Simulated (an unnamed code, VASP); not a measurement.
# Cross-check of VN between VASP and the unnamed code, part 2 of 2

Aim: how closely do two programs agree when they are given the same cell, functional and k mesh? The cell is taken from a series of runs on this material, whose earlier steps may have relaxed, scaled, displaced or heated it; both programs get it as it stands.

VASP 6.6.1 and the unnamed code.

So far: Set-up; the unnamed code: relaxation of cell and atoms, RPBE.

## (3) VASP: relaxation of cell and atoms, RPBE

Level of this step: VASP Kohn-Sham DFT of a periodic cell, RPBE, VASP PAW PBE potentials, recommended, spin-polarised from a ferromagnetic start (one magnetic atom a cell); plane waves and PAW (V_sv, N) (VASP).

The same cell, functional, mesh and smearing now go to VASP, with its own data sets.

Lines of VASP's logs that name or quote its potential files are left out.

INCAR

```
ALGO = Normal
EDIFF = 1E-6
EDIFFG = -0.01
ENCUT = 600
GGA = RP
IBRION = 2
ISIF = 3
ISMEAR = -1
ISPIN = 2
LASPH = True
LCHARG = False
LMAXMIX = 4
LORBIT = 11
LREAL = False
LWAVE = False
MAGMOM = 2 0
NELM = 150
NSW = 80
PREC = Accurate
SIGMA = 0.05
```

POSCAR

```
VN
1.0
    0.0000000000      2.0664000000      2.0664000000
    2.0664000000      0.0000000000      2.0664000000
    2.0664000000      2.0664000000      0.0000000000
V N
1 1
Direct
    0.5000000000      0.5000000000      0.5000000000
    0.0000000000      0.0000000000      0.0000000000
```

KPOINTS

```
k-points
0
Gamma
  11 11 11
```

The projector-augmented-wave data sets are V_sv and N (PBE family, release 64).

The run is started by

```bash
> mpirun -np 1 vasp_std > vasp.out
```

Numbers of over 12 decimals in the logs are rounded to 6 here.

The log of the run:

```text
[banner, memory and clock lines left out]
POSCAR found type information on POSCAR V N
 POSCAR found :  2 types and       2 ions
|                                                                             |
|                                                                             |
|     You enforced a specific xc type in the INCAR file but a different       |
|     [... a line on the potential file left out ...]
|     I HOPE YOU KNOW WHAT YOU ARE DOING!                                     |
|                                                                             |

 LDA part: xc-table for (Slater+PW92), standard interpolation
 POSCAR, INCAR and KPOINTS ok, starting setup
 FFT: planning ... GRIDC
 FFT: planning ... GRID_SOFT
 FFT: planning ... GRID
 WAVECAR not read
 entering main loop
N       E                     dE             d eps       ncg     rms          rms(c)
DAV:   1     0.180151809931E+03    0.18015E+03   -0.12280E+04  3136   0.166E+03
DAV:   2    -0.155093113060E+02   -0.19566E+03   -0.18876E+03  3450   0.449E+02
DAV:   3    -0.229526493977E+02   -0.74433E+01   -0.73148E+01  3642   0.936E+01
DAV:   4    -0.230312326665E+02   -0.78583E-01   -0.78468E-01  3406   0.944E+00
DAV:   5    -0.230317645870E+02   -0.53192E-03   -0.53184E-03  3514   0.823E-01    0.301E+01
DAV:   6    -0.192158994051E+02    0.38159E+01   -0.24859E+01  4184   0.666E+01    0.962E+00
DAV:   7    -0.184238311417E+02    0.79207E+00   -0.68449E+00  3654   0.328E+01    0.955E+00
DAV:   8    -0.182853249525E+02    0.13851E+00   -0.55680E-01  3256   0.107E+01    0.225E+00
DAV:   9    -0.182884936565E+02   -0.31687E-02   -0.30113E-02  3400   0.210E+00    0.778E-01
DAV:  10    -0.182861114418E+02    0.23822E-02   -0.75200E-03  3484   0.119E+00    0.322E-01
DAV:  11    -0.182857962862E+02    0.31516E-03   -0.93214E-04  3498   0.375E-01    0.206E-01
DAV:  12    -0.182857589948E+02    0.37291E-04   -0.74738E-04  3220   0.361E-01    0.565E-02
DAV:  13    -0.182857839634E+02   -0.24969E-04   -0.44411E-05  3316   0.685E-02    0.512E-02
DAV:  14    -0.182858089665E+02   -0.25003E-04   -0.19745E-05  3576   0.450E-02    0.280E-02
DAV:  15    -0.182858250669E+02   -0.16100E-04   -0.18159E-05  3790   0.432E-02    0.141E-02
DAV:  16    -0.182858297176E+02   -0.46507E-05   -0.71143E-06  3376   0.264E-02    0.780E-03
DAV:  17    -0.182858310214E+02   -0.13038E-05   -0.25290E-06  2652   0.155E-02    0.319E-03
DAV:  18    -0.182858310352E+02   -0.13865E-07   -0.46945E-07  1592   0.688E-03
   1 F= -.18285831E+02 E0= -.18278235E+02  d E =-.182858E+02  mag=     0.0003
       N       E                     dE             d eps       ncg     rms          rms(c)
DAV:   1    -0.184050292253E+02   -0.11920E+00   -0.25524E+00  3136   0.243E+01    0.411E+00
DAV:   2    -0.183318208420E+02    0.73208E-01   -0.64498E-01  3148   0.119E+01    0.157E+00
DAV:   3    -0.182874722848E+02    0.44349E-01   -0.10285E-01  4124   0.419E+00    0.587E-01
DAV:   4    -0.182845913926E+02    0.28809E-02   -0.16123E-02  3478   0.146E+00    0.226E-01
DAV:   5    -0.182845213314E+02    0.70061E-04   -0.10084E-03  3684   0.378E-01    0.955E-02
DAV:   6    -0.182843908946E+02    0.13044E-03   -0.44241E-04  4228   0.231E-01    0.361E-02
DAV:   7    -0.182843919363E+02   -0.10416E-05   -0.27218E-05  3136   0.582E-02    0.134E-02
DAV:   8    -0.182843928491E+02   -0.91281E-06   -0.11393E-06  2098   0.943E-03
   2 F= -.18284393E+02 E0= -.18276499E+02  d E =0.143819E-02  mag=     0.0001
       N       E                     dE             d eps       ncg     rms          rms(c)
DAV:   1    -0.183283634715E+02   -0.43972E-01   -0.88058E-01  3136   0.141E+01    0.242E+00
DAV:   2    -0.182996562705E+02    0.28707E-01   -0.18788E-01  3136   0.648E+00    0.817E-01
DAV:   3    -0.182886494774E+02    0.11007E-01   -0.30972E-02  4080   0.222E+00    0.370E-01
DAV:   4    -0.182874073398E+02    0.12421E-02   -0.61481E-03  3376   0.102E+00    0.159E-01
DAV:   5    -0.182873799698E+02    0.27370E-04   -0.32279E-04  3340   0.249E-01    0.453E-02
DAV:   6    -0.182873575368E+02    0.22433E-04   -0.73062E-05  3628   0.887E-02    0.134E-02
DAV:   7    -0.182873572766E+02    0.26018E-06   -0.21526E-06  3044   0.179E-02
   3 F= -.18287357E+02 E0= -.18279641E+02  d E =-.152624E-02  mag=     0.0000
[... lines that VASP prints between these steps are left out, but for these:]
 reached required accuracy - stopping structural energy minimisation
```

From OUTCAR (step 3):

```text
 ion  position               nearest neighbor table
   1  0.500  0.500  0.500-   2 2.07   2 2.07   2 2.07   2 2.07   2 2.07   2 2.07
   2  0.000  0.000  0.000-   1 2.07   1 2.07   1 2.07   1 2.07   1 2.07   1 2.07

The overall configuration has the point symmetry O_h .

----------------------------------------------------------------------------------------

  volume of cell :      17.6471

  direct lattice vectors                    reciprocal lattice vectors
     0.000000000  2.066400000  2.066400000    -0.241966705  0.241966705  0.241966705
     2.066400000  0.000000000  2.066400000     0.241966705 -0.241966705  0.241966705
     2.066400000  2.066400000  0.000000000     0.241966705  0.241966705 -0.241966705

 Following reciprocal coordinates:
            Coordinates               Weight
  0.000000  0.000000  0.000000      1.000000
  0.090909  0.000000  0.000000      8.000000
  0.181818  0.000000  0.000000      8.000000
  0.272727  0.000000  0.000000      8.000000
  0.363636  0.000000  0.000000      8.000000
  0.454545  0.000000  0.000000      8.000000
  0.090909  0.090909  0.000000      6.000000
  0.181818  0.090909  0.000000     24.000000
  0.272727  0.090909  0.000000     24.000000
  0.363636  0.090909  0.000000     24.000000
  0.454545  0.090909  0.000000     24.000000
 -0.454545  0.090909  0.000000     24.000000
 -0.363636  0.090909  0.000000     24.000000
 -0.272727  0.090909  0.000000     24.000000
 -0.181818  0.090909  0.000000     24.000000
 -0.090909  0.090909  0.000000     12.000000
[...]
1     -53.6894      1.00000
      2     -27.7701      1.00000
      3     -27.3983      1.00000
      4     -27.3780      1.00000
      5      -3.5247      1.00000
      6       3.2564      1.00000
      7       5.8527      1.00000
      8       5.9132      1.00000
      9      12.2765      0.00011
     10      12.3544      0.00002
     11      13.1513      0.00000
     12      16.1545      0.00000
     13      16.5878      0.00000
     14      18.7301      0.00000

 k-point    13 :      -0.3636    0.0909    0.0000
  band No.  band energies     occupation
      1     -53.6962      1.00000
      2     -27.7266      1.00000
      3     -27.3998      1.00000
      4     -27.3666      1.00000
      5      -3.8531      1.00000
      6       3.7644      1.00000
      7       6.0143      1.00000
      8       6.1471      1.00000
      9      11.9729      0.04491
     10      12.1812      0.00073
     11      12.9061      0.00000
     12      15.4964      0.00000
     13      16.5782      0.00000
     14      19.1618      0.00000

 k-point    14 :      -0.2727    0.0909    0.0000
  band No.  band energies     occupation
      1     -53.7111      1.00000
      2     -27.6313      1.00000
      3     -27.3917      1.00000
      4     -27.3521      1.00000
      5      -4.4870      1.00000
      6       4.8499      1.00000
      7       6.4174      1.00000
      8       6.7356      1.00000
      9      11.4285      0.99960
     10      11.7966      0.61510
     11      12.4575      0.00000
     12      14.4527      0.00000
     13      15.9344      0.00000
     14      19.7649      0.00000

 k-point    15 :      -0.1818    0.0909    0.0000
  band No.  band energies     occupation
      1     -53.7292      1.00000
      2     -27.5141      1.00000
      3     -27.3756      1.00000
      4     -27.3392      1.00000
      5      -5.1535      1.00000
      6       6.2088      1.00000
      7       7.0940      1.00000
      8       7.5559      1.00000
      9      10.9058      1.00000
     10      11.4566      0.99930
     11      11.8892      0.20066
     12      13.2493      0.00000
     13      14.8256      0.00000
     14      19.5187      0.00000

 [... further k-points ...]

------------------------ aborting loop because EDIFF is reached ----------------------------------------

  FORCE on cell =-STRESS in cart. coord.  units (eV):
  Direction    XX          YY          ZZ          XY          YZ          ZX
  --------------------------------------------------------------------------------------
  augment    75.04949    75.04949    75.04949    -0.00001    -0.00001    -0.00001
  -------------------------------------------------------------------------------------
  Total       -0.0020540     -0.0020540     -0.0020540     -0.0000000     -0.0000000     -0.0000000
  in kB       -0.1847275     -0.1847275     -0.1847275     -0.0000000     -0.0000000     -0.0000000
  external PRESSURE =      -0.1847275 kB  Pullay stress =       0.0000000 kB

 VOLUME and BASIS-vectors are now :
 -----------------------------------------------------------------------------
  energy-cutoff  :      600.00
  volume of cell :       17.81
      direct lattice vectors                 reciprocal lattice vectors
    -0.000000000  2.072929541  2.072929541    -0.241204532  0.241204532  0.241204532
     2.072929541 -0.000000000  2.072929541     0.241204532 -0.241204532  0.241204532
     2.072929541  2.072929541  0.000000000     0.241204532  0.241204532 -0.241204532

 POSITION                                       TOTAL-FORCE (eV/Angst)
 -----------------------------------------------------------------------------------
      2.07293      2.07293      2.07293         0.000000      0.000000     -0.000000
      0.00000     -0.00000      0.00000        -0.000000     -0.000000      0.000000
 -----------------------------------------------------------------------------------
    total drift:                                0.000000     -0.000000      0.000000

  FREE ENERGIE OF THE ION-ELECTRON SYSTEM (eV)
  ---------------------------------------------------
  free  energy   TOTEN  =       -18.2873572766 eV

  energy  without entropy=      -18.2719250111  energy(sigma->0) =      -18.27964114

 reached required accuracy - stopping structural energy minimisation

 total charge
# of ion       s       p       d       tot
------------------------------------------
    1        2.232   6.267   3.117  11.617
    2        1.248   2.498   0.000   3.746
--------------------------------------------------
tot          3.481   8.765   3.117  15.362

 magnetization (x)
# of ion       s       p       d       tot
------------------------------------------
    1        0.000   0.000   0.000   0.000
    2       -0.000  -0.000   0.000  -0.000
--------------------------------------------------
tot          0.000  -0.000   0.000   0.000

[... 9 further parts left out ...]
```

CONTCAR:

```
VN
   1.00000000000000
    -0.0000000000000000    2.0729295411878352    2.0729295411878352
     2.0729295411878352   -0.0000000000000000    2.0729295411878352
     2.0729295411878352    2.0729295411878352    0.0000000000000000
  V               N
     1     1
Direct
     0.5000000000000000    0.5000000000000000    0.5000000000000000
     0.0000000000000000    0.0000000000000000    0.0000000000000000
```

## (4) Differences

Known differences besides the potentials themselves: the cutoff is 420 eV in the unnamed code and 600 eV in VASP; the unnamed code makes its cores anew for this functional, VASP keeps those of its PBE data sets; the unnamed code adds a Pulay correction to the stress that steers its cell, VASP none. Total energies have different zeros and are not compared.

Both answers:

```tsv
quantity	unnamed code	VASP	difference
volume (Å³)	17.77	17.81	-0.24 %
edge a after relaxation, in the typed setting (Å)	2.929	2.932	-0.08 %
```

## (5) Results

| Item | Value |
| --- | --- |
| difference in volume (relaxation of cell and atoms, RPBE) | -0.24 % |

In words: The difference in volume is -0.24 % (relaxation of cell and atoms, RPBE), within the 1.2 % picked in this series as the mark of a large difference, as far as the stopping tolerances let one tell. Such differences can come from data sets, numerical settings and the points named under the comparisons, not from the functional's error against experiment.

[Lines on the potential files, build, host, timing and source positions are cut from VASP's logs without a mark.]

[Logs are printed without paths, hosts, clocks, repeated set-up lines and the standing remarks that a program may print on its own settings, such as how far it seeks lower states.]

[Hosts, paths, dates, database ids (printed as entryN), source tags and the programs' standing remarks are cut or masked in the printed files.]

[VASP runs that did not converge can be left out without a line of their own.]
